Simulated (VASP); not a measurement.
# LaMg (Pm-3m) in VASP: further runs, part 2 of 2

VASP 6.6.1.

## 3. Single point, r2SCAN

This run uses another cell than the first one, of 28.19 Å³/atom.

POSCAR reads:

```
LaMg
1.0
    3.8344986764      0.0000000000      0.0000000000
    0.0000000000      3.8344986764      0.0000000000
    0.0000000000      0.0000000000      3.8344986764
La Mg
1 1
Direct
    0.5000000000      0.5000000000      0.5000000000
    0.0000000000      0.0000000000      0.0000000000
```

INCAR.step1 reads:

```
ALGO     = Normal         # electronic algorithm
EDIFF    = 1E-4           # SCF threshold, eV
ENCUT    = 520            # plane-wave cutoff, eV
GGA      = PE             # functional
ISMEAR   = 1              # smearing method
LASPH    = True           # aspherical terms in the spheres
LCHARG   = False          # write CHGCAR
LREAL    = False          # projectors in reciprocal space
LWAVE    = True           # write WAVECAR
NBANDS   = 14             # bands
NELM     = 60             # most SCF steps
PREC     = Accurate       # precision mode
SIGMA    = 0.1            # smearing width, eV
```

INCAR.step2 reads:

```
ALGO     = Normal         # electronic algorithm
EDIFF    = 1E-6           # SCF threshold, eV
ENCUT    = 520            # plane-wave cutoff, eV
ISIF     = 2              # what is computed and relaxed
ISMEAR   = 1              # smearing method
ISTART   = 1            
LASPH    = True           # aspherical terms in the spheres
LCHARG   = True           # write CHGCAR
LELF     = True           # ELF
LMIXTAU  = True         
LREAL    = False          # projectors in reciprocal space
LVHAR    = True         
LWAVE    = False          # write WAVECAR
METAGGA  = R2SCAN         # meta-GGA
NBANDS   = 14             # bands
NELM     = 60             # most SCF steps
PREC     = Accurate       # precision mode
SIGMA    = 0.1            # smearing width, eV
```

KPOINTS reads:

```
k-points
0
Gamma
  6 6 6
```

Potentials or basis: VASP PAW PBE potentials, release 64 (La, Mg).

Launch:

```console
$ cat potpaw_PBE.64/La/POTCAR potpaw_PBE.64/Mg/POTCAR > POTCAR
$ cp INCAR.step1 INCAR
$ mpirun -np 1 vasp_std > vasp.out
$ cp INCAR.step2 INCAR
$ mpirun -np 1 vasp_std > vasp.out
```

It took 70 s on 1 thread of AMD EPYC 9R45 (Zen 5), shared host; peak memory 0.16 GiB.

Results (log left out):

```
Free energy            : -34.0413 eV
Pressure               : 4.9 GPa
Band gap on the k mesh : zero (an odd number of electrons rules out a gap without spin polarisation)
```

Levels at points of the mesh, in eV from the Fermi level:
| k point | band 4 | band 5 | band 6 | band 7 | band 8 | band 9 | band 10 | band 11 |
| --- | --- | --- | --- | --- | --- | --- | --- | --- |
| (0.00, 0.00, 0.00) | -16.84 | -5.11 | -0.60 | -0.60 | 2.28 | 2.28 | 2.28 | 2.40 |
| (0.50, 0.00, 0.00) | -16.77 | -2.37 | -1.92 | 0.37 | 1.53 | 1.53 | 1.85 | 2.31 |
| (0.50, 0.50, 0.00) | -16.70 | -3.16 | 0.09 | 0.78 | 0.78 | 2.31 | 2.31 | 2.31 |
| (0.50, 0.50, 0.50) | -17.31 | -1.82 | -1.82 | -1.82 | 0.73 | 2.44 | 2.44 | 2.44 |

Caveat: the cell stands under pressure; the PAW data sets were made with another functional, which shifts forces and pressure a little; spin-orbit coupling is left out, which moves the levels of the heavy elements.

## 4. Single point, r2SCAN

This run uses another cell than the first one, of 30.15 Å³/atom.

POSCAR reads:

```
LaMg
1.0
    3.9215548581      0.0000000000      0.0000000000
    0.0000000000      3.9215548581      0.0000000000
    0.0000000000      0.0000000000      3.9215548581
La Mg
1 1
Direct
    0.5000000000      0.5000000000      0.5000000000
    0.0000000000      0.0000000000      0.0000000000
```

INCAR.step1 reads:

```
PREC = Accurate
ENCUT = 520
ISMEAR = 1
SIGMA = 0.1
LREAL = F
LASPH = T
NELM = 60
NBANDS = 14
GGA = PE
ALGO = Normal
EDIFF = 1E-4
LWAVE = T
LCHARG = F
```

INCAR.step2 reads:

```
PREC = Accurate
ENCUT = 520
EDIFF = 1E-6
ISMEAR = 1
SIGMA = 0.1
LREAL = F
LASPH = T
NELM = 60
ALGO = Normal
ISIF = 2
LWAVE = F
LCHARG = T
METAGGA = R2SCAN
LMIXTAU = T
LELF = T
LVHAR = T
NBANDS = 14
ISTART = 1
```

KPOINTS reads:

```
regular mesh
0
Gamma
  6 6 6
```

Launch:

```console
$ cat potpaw_PBE.64/La/POTCAR potpaw_PBE.64/Mg/POTCAR > POTCAR
$ cp INCAR.step1 INCAR
$ mpirun -np 1 vasp_std > vasp.out
$ cp INCAR.step2 INCAR
$ mpirun -np 1 vasp_std > vasp.out
```

Run time: 61 s. Hardware: 1 thread of AMD EPYC 9R45 (Zen 5), shared host; peak memory 0.16 GiB.

Results (log left out):

| Property | Result |
| --- | --- |
| Free energy | -34.1241 eV |
| Pressure | 1.9 GPa |
| Band gap on the k mesh | zero (an odd number of electrons rules out a gap without spin polarisation) |

Levels at points of the mesh, in eV from the Fermi level:
```csv
k point,band 5,band 6,band 7,band 8,band 9,band 10
"(0.00, 0.00, 0.00)",-5.05,-0.52,-0.52,2.08,2.08,2.08
"(0.50, 0.00, 0.00)",-2.36,-2.08,0.37,1.45,1.45,1.74
"(0.50, 0.50, 0.00)",-3.03,0.04,0.61,0.61,2.11,2.16
"(0.50, 0.50, 0.50)",-1.69,-1.69,-1.69,0.61,2.21,2.21
```

Caveat: the PAW data sets were made with another functional, which shifts forces and pressure a little; spin-orbit coupling is left out, which moves the levels of the heavy elements.

## 5. Single point, r2SCAN

This run uses another cell than the first one, of 31.80 Å³/atom.

POSCAR reads:

```
LaMg
1.0
    3.9915021726      0.0000000000      0.0000000000
    0.0000000000      3.9915021726      0.0000000000
    0.0000000000      0.0000000000      3.9915021726
La Mg
1 1
Direct
    0.5000000000      0.5000000000      0.5000000000
    0.0000000000      0.0000000000      0.0000000000
```

INCAR.step1 reads:

```
SYSTEM = LaMg
PREC = Accurate ; ENCUT = 520
ISMEAR = 1 ; SIGMA = 0.1
LREAL = .FALSE. ; LASPH = .TRUE.
NELM = 100 ; NBANDS = 14
GGA = PE ; ALGO = Normal
EDIFF = 1E-4 ; LWAVE = .TRUE.
LCHARG = .FALSE.
```

INCAR.step2 reads:

```
SYSTEM = LaMg
PREC = Accurate ; ENCUT = 520
EDIFF = 1E-6 ; ISMEAR = 1
SIGMA = 0.1 ; LREAL = .FALSE.
LASPH = .TRUE. ; NELM = 100
ALGO = Normal ; ISIF = 2
LWAVE = .FALSE. ; LCHARG = .FALSE.
METAGGA = R2SCAN ; LMIXTAU = .TRUE.
NBANDS = 14 ; ISTART = 1
```

KPOINTS reads:

```
regular mesh
0
G
  6 6 6
  0 0 0
```

Launch:

```console
$ cat potpaw_PBE.64/La/POTCAR potpaw_PBE.64/Mg/POTCAR > POTCAR
$ cp INCAR.step1 INCAR
$ mpirun -np 1 vasp_std > vasp.out
$ cp INCAR.step2 INCAR
$ mpirun -np 1 vasp_std > vasp.out
```

Run time: 66 s. Hardware: 1 thread of AMD EPYC 9R45 (Zen 5), shared host; peak memory 0.16 GiB.

The run converged. Its results:

```
Free energy            : -34.1425 eV
Pressure               : -0.1 GPa
Band gap on the k mesh : zero (an odd number of electrons rules out a gap without spin polarisation)
```

Levels at points of the mesh, in eV from the Fermi level:
```
           k point  band 5  band 6  band 7  band 8  band 9  band 10
(0.00, 0.00, 0.00)   -4.99   -0.46   -0.46    1.93    1.93     1.93
(0.50, 0.00, 0.00)   -2.35   -2.19    0.37    1.38    1.38     1.64
(0.50, 0.50, 0.00)   -2.93    0.00    0.49    0.49    1.96     2.00
(0.50, 0.50, 0.50)   -1.60   -1.60   -1.60    0.51    2.04     2.04
```

Caveat: the PAW data sets were made with another functional, which shifts forces and pressure a little; spin-orbit coupling is left out, which moves the levels of the heavy elements.

## 6. Single point, r2SCAN

This run uses another cell than the first one, of 33.82 Å³/atom.

POSCAR reads:

```
LaMg
1.0
    4.0745699271      0.0000000000      0.0000000000
    0.0000000000      4.0745699271      0.0000000000
    0.0000000000      0.0000000000      4.0745699271
La Mg
1 1
Direct
    0.5000000000      0.5000000000      0.5000000000
    0.0000000000      0.0000000000      0.0000000000
```

INCAR.step1 reads:

```
ALGO = Normal ; EDIFF = 1E-4
ENCUT = 520 ; GGA = PE
ISMEAR = 1 ; LASPH = T
LCHARG = F ; LREAL = F
LWAVE = T ; NBANDS = 14
NELM = 60 ; PREC = Accurate
SIGMA = 0.1
```

INCAR.step2 reads:

```
ALGO = Normal ; EDIFF = 1E-6
ENCUT = 520 ; ISIF = 2
ISMEAR = 1 ; ISTART = 1
LASPH = T ; LCHARG = F
LMIXTAU = T ; LREAL = F
LWAVE = F ; METAGGA = R2SCAN
NBANDS = 14 ; NELM = 60
PREC = Accurate ; SIGMA = 0.1
```

KPOINTS reads:

```
k-points
0
Gamma
  6 6 6
```

Potentials or basis: VASP PAW PBE potentials, release 64 (La, Mg).

Launch:

```console
$ cat potpaw_PBE.64/La/POTCAR potpaw_PBE.64/Mg/POTCAR > POTCAR
$ cp INCAR.step1 INCAR
$ mpirun -np 1 vasp_std > vasp.out
$ cp INCAR.step2 INCAR
$ mpirun -np 1 vasp_std > vasp.out
```

Wall time 63 s (1 thread of AMD EPYC 9R45 (Zen 5), shared host); peak memory 0.16 GiB.

Results (log left out):

```yaml
Free_energy: -34.1148 eV
Pressure: -2.0 GPa
Band_gap_on_the_k_mesh: zero (an odd number of electrons rules out a gap without spin polarisation)
```

Levels at points of the mesh, in eV from the Fermi level:
```csv
k point,band 4,band 5,band 6,band 7,band 8,band 9,band 10,band 11
"(0.00, 0.00, 0.00)",-17.41,-4.91,-0.40,-0.40,1.75,1.75,1.75,1.85
"(0.50, 0.00, 0.00)",-17.37,-2.33,-2.29,0.37,1.31,1.31,1.52,1.77
"(0.50, 0.50, 0.00)",-17.33,-2.82,-0.04,0.36,0.36,1.79,1.81,1.81
"(0.50, 0.50, 0.50)",-17.68,-1.49,-1.49,-1.49,0.39,1.85,1.85,1.85
```

Caveat: the PAW data sets were made with another functional, which shifts forces and pressure a little; spin-orbit coupling is left out, which moves the levels of the heavy elements.

## 7. Overview

| cell | gap on the mesh (eV) | pressure (GPa) |
| --- | --- | --- |
| a = 3.718 Å, 2 atoms | none | 9.8 |
| a = 3.834 Å, 2 atoms | none | 4.9 |
| a = 3.922 Å, 2 atoms | none | 1.9 |
| a = 3.992 Å, 2 atoms | none | -0.1 |
| a = 4.075 Å, 2 atoms | none | -2.0 |

Alike in all rows: task single point; level r2SCAN; potentials or basis VASP PAW PBE potentials, release 64 (La, Mg); no spin polarisation; k mesh 6 × 6 × 6; cutoff (eV) 520; smearing methfessel-paxton 0.1 eV.

Caveats: the PAW data sets were made with another functional, which shifts forces and pressure a little; spin-orbit coupling is left out, which moves the levels of the heavy elements; the cell stands under pressure (at least some runs).

Total energies depend on the potentials used, so only differences within one code and one set of settings carry meaning.
